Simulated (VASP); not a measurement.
# Band-edge properties of CaC2, part 6 of 11

Wanted: where the band edges of CaC2 lie, how heavy the carriers are and how strain moves the gap. The start is a computed cell from the Materials Project.

VASP 6.6.1, plane waves and PAW; the level of theory is named at each step.

So far, least gap on mesh and path (eV): step 3 (bands on a dense mesh, PBEsol) 1.14; step 5 (bands with spin-orbit coupling, PBEsol, spin-orbit coupling) 1.17; step 8 (bands on the mesh of the strain series, PBEsol) 1.14.

### Step 9. Strained cell, atoms relaxed, strain hydrostatic -0.5 %

Level of this step: PBEsol; plane waves and PAW (Ca_sv, C) (VASP).

Strain can move atoms inside the cell where symmetry leaves them free, so a relaxation comes before the gap is read.

File INCAR:

```
SYSTEM = CaC2
PREC = Accurate
ENCUT = 520
EDIFF = 1E-06
NELM = 100
ISMEAR = 0
SIGMA = 0.02
LREAL = .FALSE.
ALGO = Normal
GGA = PS
NBANDS = 15
LORBIT = 11
LWAVE = .FALSE.
LCHARG = .FALSE.
KPAR = 4
IBRION = 2
NSW = 30
ISIF = 2
EDIFFG = -0.003
```

File POSCAR:

```
CaC2
1.0
   -1.9246275050      1.9246275050      3.1861004450
    1.9246275050     -1.9246275050      3.1861004450
    1.9246275050      1.9246275050     -3.1861004450
Ca C
1 2
Direct
    0.0000000000      0.0000000000      0.0000000000
    0.5986632771      0.5986632771      0.0000000000
    0.4013367229      0.4013367229      0.0000000000
```

File KPOINTS:

```
Automatic mesh
0
Gamma
10 10 10
0 0 0
```

The projector-augmented-wave data sets are Ca_sv and C (PBE family, release 64).

Command:

```console
> mpirun -np 4 vasp_std
```

The program printed:

```text
[... set-up lines as in an earlier step ...]
 entering main loop
       N       E                     dE             d eps       ncg     rms          rms(c)
DAV:   1     0.119508194276E+03    0.11951E+03   -0.89692E+03  3060   0.114E+03
DAV:   2    -0.171012009665E+02   -0.13661E+03   -0.13129E+03  3760   0.280E+02
DAV:   3    -0.233521187928E+02   -0.62509E+01   -0.61735E+01  4309   0.593E+01
DAV:   4    -0.236208358643E+02   -0.26872E+00   -0.26860E+00  4750   0.104E+01
DAV:   5    -0.236227606406E+02   -0.19248E-02   -0.19247E-02  4253   0.930E-01    0.881E+00
DAV:   6    -0.213621594973E+02    0.22606E+01   -0.48932E+00  3592   0.122E+01    0.427E+00
DAV:   7    -0.211706305110E+02    0.19153E+00   -0.13873E+00  4590   0.629E+00    0.170E+00
DAV:   8    -0.211712608431E+02   -0.63033E-03   -0.21463E-01  3816   0.300E+00    0.448E-01
DAV:   9    -0.211640966119E+02    0.71642E-02   -0.33350E-02  3832   0.113E+00    0.127E-01
DAV:  10    -0.211645794576E+02   -0.48285E-03   -0.35472E-03  4727   0.376E-01    0.684E-02
DAV:  11    -0.211646641187E+02   -0.84661E-04   -0.13060E-04  4339   0.811E-02    0.504E-02
DAV:  12    -0.211646060589E+02    0.58060E-04   -0.24438E-04  3781   0.110E-01    0.743E-03
DAV:  13    -0.211646080047E+02   -0.19458E-05   -0.19218E-05  4437   0.311E-02    0.475E-03
DAV:  14    -0.211646077653E+02    0.23943E-06   -0.53494E-07  2600   0.657E-03
   1 F= -.21164608E+02 E0= -.21164608E+02  d E =-.211646E+02
 curvature:   0.00 expect dE= 0.000E+00 dE for cont linesearch  0.000E+00
 trial: gam= 0.00000 g(F)=  0.169E-01 g(S)=  0.000E+00 ort = 0.000E+00 (trialstep = 0.100E+01)
 search vector abs. value=  0.169E-01
 bond charge predicted
       N       E                     dE             d eps       ncg     rms          rms(c)
DAV:   1    -0.211362746438E+02    0.28333E-01   -0.27329E+00  3060   0.970E+00    0.639E-01
DAV:   2    -0.211241001219E+02    0.12175E-01   -0.50391E-02  3823   0.134E+00    0.341E-01
DAV:   3    -0.211224396601E+02    0.16605E-02   -0.10046E-02  3865   0.518E-01    0.152E-01
DAV:   4    -0.211224240011E+02    0.15659E-04   -0.10919E-03  3746   0.206E-01    0.596E-02
DAV:   5    -0.211224019866E+02    0.22014E-04   -0.18041E-04  3781   0.766E-02    0.105E-02
DAV:   6    -0.211223994591E+02    0.25276E-05   -0.17270E-05  3832   0.276E-02    0.431E-03
DAV:   7    -0.211223991659E+02    0.29317E-06   -0.12860E-06  2912   0.627E-03
   2 F= -.21122399E+02 E0= -.21122399E+02  d E =0.422086E-01
 trial-energy change:    0.042209  1 .order    0.039942   -0.016892    0.096776
 step:   0.1347(harm=  0.1486)  dis= 0.00272  next Energy=   -21.165740 (dE=-0.113E-02)
 bond charge predicted
       N       E                     dE             d eps       ncg     rms          rms(c)
DAV:   1    -0.211759480817E+02   -0.53549E-01   -0.20295E+00  3060   0.830E+00    0.559E-01
DAV:   2    -0.211671289071E+02    0.88192E-02   -0.35079E-02  3858   0.114E+00    0.291E-01
DAV:   3    -0.211657855080E+02    0.13434E-02   -0.91354E-03  3837   0.489E-01    0.116E-01
DAV:   4    -0.211657860511E+02   -0.54313E-06   -0.13472E-03  3683   0.221E-01    0.538E-02
DAV:   5    -0.211657435032E+02    0.42548E-04   -0.27487E-04  3767   0.937E-02    0.934E-03
DAV:   6    -0.211657418657E+02    0.16375E-05   -0.18496E-05  3771   0.277E-02    0.320E-03
DAV:   7    -0.211657418970E+02   -0.31311E-07   -0.94343E-07  2975   0.547E-03
   3 F= -.21165742E+02 E0= -.21165742E+02  d E =-.113413E-02
 curvature:  -0.07 expect dE=-0.198E-07 dE for cont linesearch -0.198E-07
 trial: gam=-0.00396 g(F)=  0.267E-06 g(S)=  0.000E+00 ort = 0.671E-04 (trialstep = 0.827E+00)
 search vector abs. value=  0.104E-09
 reached required accuracy - stopping structural energy minimisation
```

The job ended after 57 s (4 MPI ranks of AMD EPYC 7R43, shared host; peak memory 0.78 GiB; 3.7 min of CPU time).

OUTCAR, selected parts (step 9):

```text
   ENCUT  =  520.0 eV  38.22 Ry    6.18 a.u.   7.79  7.79  7.79*2*pi/ulx,y,z

   NELECT =      18.0000    total number of electrons

 E-fermi :   1.6347

 k-point     1 :       0.0000    0.0000    0.0000
  band No.  band energies     occupation
    ...
      5     -11.3787      2.00000
      6      -1.2522      2.00000
      7      -0.7476      2.00000
      8       0.5283      2.00000
      9       0.5283      2.00000
     10       4.5826      0.00000
     11       4.5826      0.00000
     12       5.8142      0.00000
     13       6.6888      0.00000
     14       7.4195      0.00000
    ...

  Total       -0.2703995     -0.2703995     -0.3384466      0.0000000      0.0000000      0.0000000
  in kB       -9.1770607     -9.1770607    -11.4865039      0.0000000      0.0000000      0.0000000
  external PRESSURE =      -9.9468751 kB  Pullay stress =       0.0000000 kB

 POSITION                                       TOTAL-FORCE (eV/Angst)
 -----------------------------------------------------------------------------------
     -0.00000      0.00000      0.00000        -0.000000     -0.000000      0.000000
      0.00000      0.00000      3.81752        -0.000000     -0.000000      0.001663
      0.00000      0.00000      2.55468         0.000000      0.000000     -0.001663
 -----------------------------------------------------------------------------------
    total drift:                                0.000000      0.000000      0.000000

  FREE ENERGIE OF THE ION-ELECTRON SYSTEM (eV)
  ---------------------------------------------------
  free  energy   TOTEN  =       -21.1657418970 eV

  energy  without entropy=      -21.1657418970  energy(sigma->0) =      -21.16574190

[... 4 parts as in an earlier step ...]

[... 13 further parts left out ...]
```

The steps of the relaxation:

```tsv
step	energy less that of the first step (eV)	largest force (eV/Å)
1	0.0000	0.4184
2	0.0422	2.3972
3	-0.0011	0.0017
```

This step gave:

| Quantity | Value |
| --- | --- |
| SCF cycles | 28 |
| bands | 15 |
| free energy (TOTEN) | -21.17 eV |
| Fermi energy | 1.635 eV |
| pressure | -0.9947 GPa |
| valence top at k | -0.4, -0.4, 0.4 |
| least direct gap at k | 0.5, 0.5, 0 |
| gap on the k-mesh | 1.093 eV |
| least direct gap on the k-mesh | 2.184 eV |

The relaxation ends 0.4 meV an atom lower, with a largest force of 0.0017 eV/Å.

### Step 10. Bands of the strained cell, strain hydrostatic -0.5 %

The gap is read at the strained, relaxed geometry.

INCAR: that of step 9 with these lines changed.

```diff
@@ -10,3 +10,3 @@
 GGA = PS
-NBANDS = 15
+NBANDS = 22
 LORBIT = 11
@@ -15,5 +15,2 @@
 KPAR = 4
-IBRION = 2
-NSW = 30
 ISIF = 2
-EDIFFG = -0.003
```

File POSCAR:

```
CaC2
1.0
   -1.9246275050      1.9246275050      3.1861004450
    1.9246275050     -1.9246275050      3.1861004450
    1.9246275050      1.9246275050     -3.1861004450
Ca C
1 2
Direct
    0.0000000000      0.0000000000      0.0000000000
    0.5990898653      0.5990898653      0.0000000000
    0.4009101347      0.4009101347      0.0000000000
```

KPOINTS is that of step 9.

File KPOINTS_OPT:

```
Line mode
16
Line-mode
Reciprocal
  0.00000000   0.00000000   0.00000000 GAMMA
  0.50000000  -0.50000000   0.00000000 X

  0.50000000  -0.50000000   0.00000000 X
  0.50000000  -0.50000000   0.18245025 Y

  0.50000000  -0.50000000   0.18245025 Y
  0.34122512  -0.34122512   0.34122512 S

  0.34122512  -0.34122512   0.34122512 S
  0.00000000   0.00000000   0.00000000 GAMMA

  0.00000000   0.00000000   0.00000000 GAMMA
  0.50000000   0.50000000  -0.50000000 Z

  0.50000000   0.50000000  -0.50000000 Z
  0.65877488   0.34122512  -0.34122512 S1

  0.65877488   0.34122512  -0.34122512 S1
  0.50000000   0.00000000   0.00000000 N

  0.50000000   0.00000000   0.00000000 N
  0.75000000  -0.25000000  -0.25000000 P

  0.75000000  -0.25000000  -0.25000000 P
  0.81754975   0.18245025  -0.50000000 Y1

  0.81754975   0.18245025  -0.50000000 Y1
  0.50000000   0.50000000  -0.50000000 Z

  0.50000000  -0.50000000   0.00000000 X
  0.75000000  -0.25000000  -0.25000000 P
```

Command:

```console
> mpirun -np 4 vasp_std
```

The program printed:

```text
[... set-up lines as in an earlier step ...]
 entering main loop
       N       E                     dE             d eps       ncg     rms          rms(c)
DAV:   1     0.116554107031E+03    0.11655E+03   -0.83920E+03  4488   0.777E+02
DAV:   2    -0.177015182487E+02   -0.13426E+03   -0.12607E+03  5264   0.218E+02
DAV:   3    -0.233846448491E+02   -0.56831E+01   -0.56290E+01  5454   0.430E+01
DAV:   4    -0.235672670856E+02   -0.18262E+00   -0.18244E+00  6412   0.675E+00
DAV:   5    -0.235680948621E+02   -0.82778E-03   -0.82776E-03  5580   0.479E-01    0.872E+00
DAV:   6    -0.213618432883E+02    0.22063E+01   -0.20827E+00  4946   0.819E+00    0.414E+00
DAV:   7    -0.211727890753E+02    0.18905E+00   -0.88022E-01  5332   0.461E+00    0.171E+00
DAV:   8    -0.211704930842E+02    0.22960E-02   -0.92852E-02  5278   0.177E+00    0.368E-01
DAV:   9    -0.211660614103E+02    0.44317E-02   -0.16009E-02  5624   0.863E-01    0.163E-01
DAV:  10    -0.211656625831E+02    0.39883E-03   -0.16195E-03  5300   0.253E-01    0.617E-02
DAV:  11    -0.211657744757E+02   -0.11189E-03   -0.31690E-04  5024   0.971E-02    0.363E-02
DAV:  12    -0.211657422888E+02    0.32187E-04   -0.61617E-05  4998   0.421E-02    0.744E-03
DAV:  13    -0.211657428022E+02   -0.51340E-06   -0.45764E-06  5166   0.119E-02
   1 F= -.21165743E+02 E0= -.21165743E+02  d E =-.147223E-18
 Start KPOINTS_OPT (optional k-point list driver)
k-point batch [1-102\176]
       N       E                     dE             ncg
DAV:   1    -0.772926783774E+04   -0.57642E+05     4488
DAV:   2    -0.210171533550E+05   -0.13288E+05     5278
DAV:   3    -0.215507276302E+05   -0.53357E+03     5552
DAV:   4    -0.215672748497E+05   -0.16547E+02     6394
DAV:   5    -0.215673652051E+05   -0.90355E-01     5640
DAV:   6    -0.215673662421E+05   -0.10369E-02     6206
DAV:   7    -0.215673662541E+05   -0.12092E-04     4782
DAV:   8    -0.215673662546E+05   -0.45820E-06     3554
k-point batch [103-176\176]
       N       E                     dE             ncg
DAV:   1     0.105515546522E+05   -0.52554E+05     3256
DAV:   2     0.118999701831E+04   -0.93616E+04     3826
DAV:   3     0.811604116187E+03   -0.37839E+03     4002
DAV:   4     0.798711517531E+03   -0.12893E+02     4494
DAV:   5     0.798654315844E+03   -0.57202E-01     3972
DAV:   6     0.798653209636E+03   -0.11062E-02     4414
DAV:   7     0.798653187965E+03   -0.21671E-04     3366
DAV:   8     0.798653187161E+03   -0.80348E-06     2476
```

Wall time 62 s (4 MPI ranks); peak memory 1 GiB; 4.1 min of CPU time.

From OUTCAR (step 10):

```text
   NELECT =      18.0000    total number of electrons

 E-fermi :   1.6170

 k-point     1 :       0.0000    0.0000    0.0000
  band No.  band energies     occupation
    ...
      5     -11.3799      2.00000
      6      -1.2530      2.00000
      7      -0.7481      2.00000
      8       0.5277      2.00000
      9       0.5277      2.00000
     10       4.5824      0.00000
     11       4.5824      0.00000
     12       5.8144      0.00000
     13       6.6887      0.00000
     14       7.4196      0.00000
    ...

  Total       -0.2581715     -0.2581715     -0.3384856      0.0000000      0.0000000      0.0000000
  in kB       -8.7620562     -8.7620562    -11.4878291      0.0000000      0.0000000      0.0000000
  external PRESSURE =      -9.6706472 kB  Pullay stress =       0.0000000 kB

 POSITION                                       TOTAL-FORCE (eV/Angst)
 -----------------------------------------------------------------------------------
      0.00000      0.00000      0.00000         0.000000      0.000000      0.000000
      0.00000      0.00000      3.81752        -0.000000     -0.000000     -0.002763
      0.00000      0.00000      2.55468        -0.000000     -0.000000      0.002763
 -----------------------------------------------------------------------------------
    total drift:                               -0.000000     -0.000000      0.000000

  FREE ENERGIE OF THE ION-ELECTRON SYSTEM (eV)
  ---------------------------------------------------
  free  energy   TOTEN  =       -21.1657428022 eV

  energy  without entropy=      -21.1657428022  energy(sigma->0) =      -21.16574280

[... 8 parts as in an earlier step ...]

[... 9 further parts left out ...]
```

This step gave:

```
SCF cycles                        : 13
bands                             : 22
Fermi energy                      : 1.617 eV
pressure                          : -0.9671 GPa
least gap on mesh and path        : 1.093 eV
least direct gap on mesh and path : 2.184 eV
valence top at k                  : 0.4, 0.4, -0.4
least direct gap at k             : 0.5, -0.5, 0
```

Electronic bands along the path, in eV, zero at the valence-band top; v1 is the highest filled band, c1 the lowest empty one:

```tsv
point	v4	v3	v2	v1	c1	c2	c3	c4
Γ	-2.76	-2.25	-0.98	-0.98	3.08	3.08	4.31	5.19
0.53 of the way	-3.07	-2.82	-1.41	-1.29	1.82	5.51	6.07	6.14
X	-3.09	-2.78	-1.60	-1.09	1.09	5.77	6.54	7.31
0.47 of the way	-3.28	-2.73	-1.83	-0.93	1.51	5.83	6.71	7.04
Y	-3.75	-2.55	-2.19	-0.66	2.74	6.02	6.15	6.76
0.47 of the way	-4.05	-2.66	-2.04	-0.49	4.03	5.33	6.34	6.85
S	-4.17	-2.79	-1.84	-0.42	4.91	5.39	6.10	6.88
0.47 of the way	-3.17	-3.07	-1.63	-1.16	3.47	4.05	5.98	6.95
Γ	-2.76	-2.25	-0.98	-0.98	3.08	3.08	4.31	5.19
0.53 of the way	-4.36	-1.41	-1.41	-0.26	3.59	4.89	4.89	5.84
Z	-4.60	-1.63	-1.63	-0.01	3.14	5.91	6.35	6.71
0.53 of the way	-4.48	-2.10	-1.72	-0.13	3.74	6.54	6.57	6.71
S1	-4.17	-2.79	-1.84	-0.42	4.91	5.39	6.10	6.88
0.47 of the way	-4.19	-2.75	-1.86	-0.64	4.87	5.74	5.75	6.55
N	-4.37	-2.40	-1.86	-0.85	4.76	5.79	6.12	6.35
0.53 of the way	-3.98	-2.32	-2.17	-0.58	3.72	3.86	6.80	7.15
P	-3.55	-2.37	-2.37	-0.39	3.19	3.19	6.80	7.30
0.53 of the way	-3.55	-2.63	-1.95	-0.73	2.13	5.03	6.79	6.99
Y1	-3.75	-2.55	-2.19	-0.66	2.74	6.02	6.15	6.76
0.47 of the way	-4.35	-2.12	-2.06	-0.24	4.29	5.34	6.39	6.44
Z	-4.60	-1.63	-1.63	-0.01	3.14	5.91	6.35	6.71
jump to X	-3.09	-2.78	-1.60	-1.09	1.09	5.77	6.54	7.31
0.47 of the way	-3.32	-2.69	-1.87	-0.76	1.67	4.95	6.62	7.31
P	-3.55	-2.37	-2.37	-0.39	3.19	3.19	6.80	7.30
```

Of the projections kept (Ca, C), the largest for each band there; the rest of the weight can lie on other orbitals:

```tsv
point	v4	v3	v2	v1	c1	c2	c3	c4
Γ	C 0.88	C 0.99	C 0.98	C 0.98	Ca 0.56	Ca 0.56	Ca 1.00	Ca 0.86
X	C 0.96	C 0.89	C 0.94	C 0.87	Ca 0.56	Ca 0.66	Ca 0.95	Ca 1.00
Y	C 0.92	C 0.89	C 0.89	C 0.87	C 0.56	Ca 0.66	Ca 0.90	Ca 0.95
S	C 0.90	C 0.88	C 0.89	C 0.87	Ca 0.90	C 0.80	Ca 0.56	Ca 0.87
Γ	C 0.88	C 0.99	C 0.98	C 0.98	Ca 0.56	Ca 0.56	Ca 1.00	Ca 0.86
Z	C 0.89	C 0.95	C 0.95	C 0.88	Ca 1.00	Ca 0.74	Ca 1.00	Ca 0.70
```

Between step 8 and this run (strain hydrostatic -0.5 %) the value for the least gap on mesh and path moves from 1.14 eV to 1.09 eV.

### Step 11. Strained cell, atoms relaxed, strain hydrostatic 0.5 %

INCAR: that of step 10 with these lines changed.

```diff
@@ -10,3 +10,3 @@
 GGA = PS
-NBANDS = 22
+NBANDS = 15
 LORBIT = 11
@@ -15,2 +15,5 @@
 KPAR = 4
+IBRION = 2
+NSW = 30
 ISIF = 2
+EDIFFG = -0.003
```

File POSCAR:

```
CaC2
1.0
   -1.9439704950      1.9439704950      3.2181215550
    1.9439704950     -1.9439704950      3.2181215550
    1.9439704950      1.9439704950     -3.2181215550
Ca C
1 2
Direct
    0.0000000000      0.0000000000      0.0000000000
    0.5986632771      0.5986632771      0.0000000000
    0.4013367229      0.4013367229      0.0000000000
```

KPOINTS is that of step 10.

Command:

```console
> mpirun -np 4 vasp_std
```

The program printed:

```text
[... set-up lines as in an earlier step ...]
 entering main loop
       N       E                     dE             d eps       ncg     rms          rms(c)
DAV:   1     0.115875297900E+03    0.11588E+03   -0.88412E+03  3060   0.113E+03
DAV:   2    -0.172437561820E+02   -0.13312E+03   -0.12819E+03  3788   0.278E+02
DAV:   3    -0.232340518760E+02   -0.59903E+01   -0.59574E+01  4168   0.583E+01
DAV:   4    -0.235136702900E+02   -0.27962E+00   -0.27952E+00  5056   0.105E+01
[...]
DAV:  12    -0.211484539805E+02    0.60320E-04   -0.25775E-04  3837   0.109E-01    0.724E-03
DAV:  13    -0.211484560858E+02   -0.21053E-05   -0.17868E-05  4342   0.304E-02    0.448E-03
DAV:  14    -0.211484558945E+02    0.19131E-06   -0.50181E-07  2642   0.610E-03
   1 F= -.21148456E+02 E0= -.21148456E+02  d E =-.211485E+02
[...]
N       E                     dE             d eps       ncg     rms          rms(c)
DAV:   1    -0.211164500530E+02    0.32006E-01   -0.27638E+00  3060   0.968E+00    0.687E-01
[...]
DAV:   6    -0.211010743502E+02    0.20967E-05   -0.26798E-05  3653   0.332E-02    0.418E-03
DAV:   7    -0.211010743278E+02    0.22422E-07   -0.16098E-06  3514   0.679E-03
   2 F= -.21101074E+02 E0= -.21101074E+02  d E =0.473816E-01
 trial-energy change:    0.047382  1 .order    0.050076   -0.016791    0.116944
 step:   0.1401(harm=  0.1256)  dis= 0.00282  next Energy=   -21.149640 (dE=-0.118E-02)
[...]
N       E                     dE             d eps       ncg     rms          rms(c)
DAV:   1    -0.211612934696E+02   -0.60219E-01   -0.20603E+00  3060   0.842E+00    0.585E-01
DAV:   2    -0.211510039948E+02    0.10289E-01   -0.40748E-02  3900   0.118E+00    0.312E-01
DAV:   3    -0.211496661776E+02    0.13378E-02   -0.82252E-03  3865   0.465E-01    0.140E-01
DAV:   4    -0.211496498865E+02    0.16291E-04   -0.91426E-04  3795   0.182E-01    0.531E-02
DAV:   5    -0.211496299145E+02    0.19972E-04   -0.16523E-04  3711   0.724E-02    0.989E-03
DAV:   6    -0.211496275718E+02    0.23427E-05   -0.15255E-05  3800   0.253E-02    0.409E-03
DAV:   7    -0.211496273016E+02    0.27017E-06   -0.11080E-06  2590   0.581E-03
   3 F= -.21149627E+02 E0= -.21149627E+02  d E =-.117141E-02
[...]
reached required accuracy - stopping structural energy minimisation
```

Elapsed: 46 s, on 4 MPI ranks; peak memory 0.8 GiB.

Parts of OUTCAR (step 11):

```text
  Total       -0.6768114     -0.6768114     -1.0925610      0.0000000      0.0000000      0.0000000
  in kB      -22.2913542    -22.2913542    -35.9844206      0.0000000      0.0000000      0.0000000
  external PRESSURE =     -26.8557096 kB  Pullay stress =       0.0000000 kB

 POSITION                                       TOTAL-FORCE (eV/Angst)
 -----------------------------------------------------------------------------------
      0.00000      0.00000      0.00000        -0.000000     -0.000000      0.000000
      0.00000      0.00000      3.85032        -0.000000     -0.000000      0.000630
      0.00000      0.00000      2.58592         0.000000      0.000000     -0.000630
 -----------------------------------------------------------------------------------
    total drift:                               -0.000000     -0.000000      0.000000

  FREE ENERGIE OF THE ION-ELECTRON SYSTEM (eV)
  ---------------------------------------------------
  free  energy   TOTEN  =       -21.1496273016 eV

  energy  without entropy=      -21.1496273016  energy(sigma->0) =      -21.14962730

[... 2 parts as in an earlier step ...]

[... 2 further parts left out ...]
[key lines of the parts left out:]
E-fermi :   1.4652
```

Relaxation path:

```tsv
step	energy less that of the first step (eV)	largest force (eV/Å)
1	0.0000	0.4172
2	0.0474	2.9054
3	-0.0012	0.0006
```

The relaxation ends 0.4 meV an atom lower, with a largest force of 6.3e-4 eV/Å.

(Continued in part 7 of 11.)

[Lines on the potential files, build, host, timing and source positions are cut from VASP's logs without a mark.]

[Logs are printed without paths, hosts, clocks, repeated set-up lines and the standing remarks that a program may print on its own settings, such as how far it seeks lower states.]

[Hosts, paths, dates, database ids (printed as entryN), source tags and the programs' standing remarks are cut or masked in the printed files.]

[In band tables of VASP the shares of atoms and orbitals are scaled to a sum of 1 inside the atoms' spheres.]
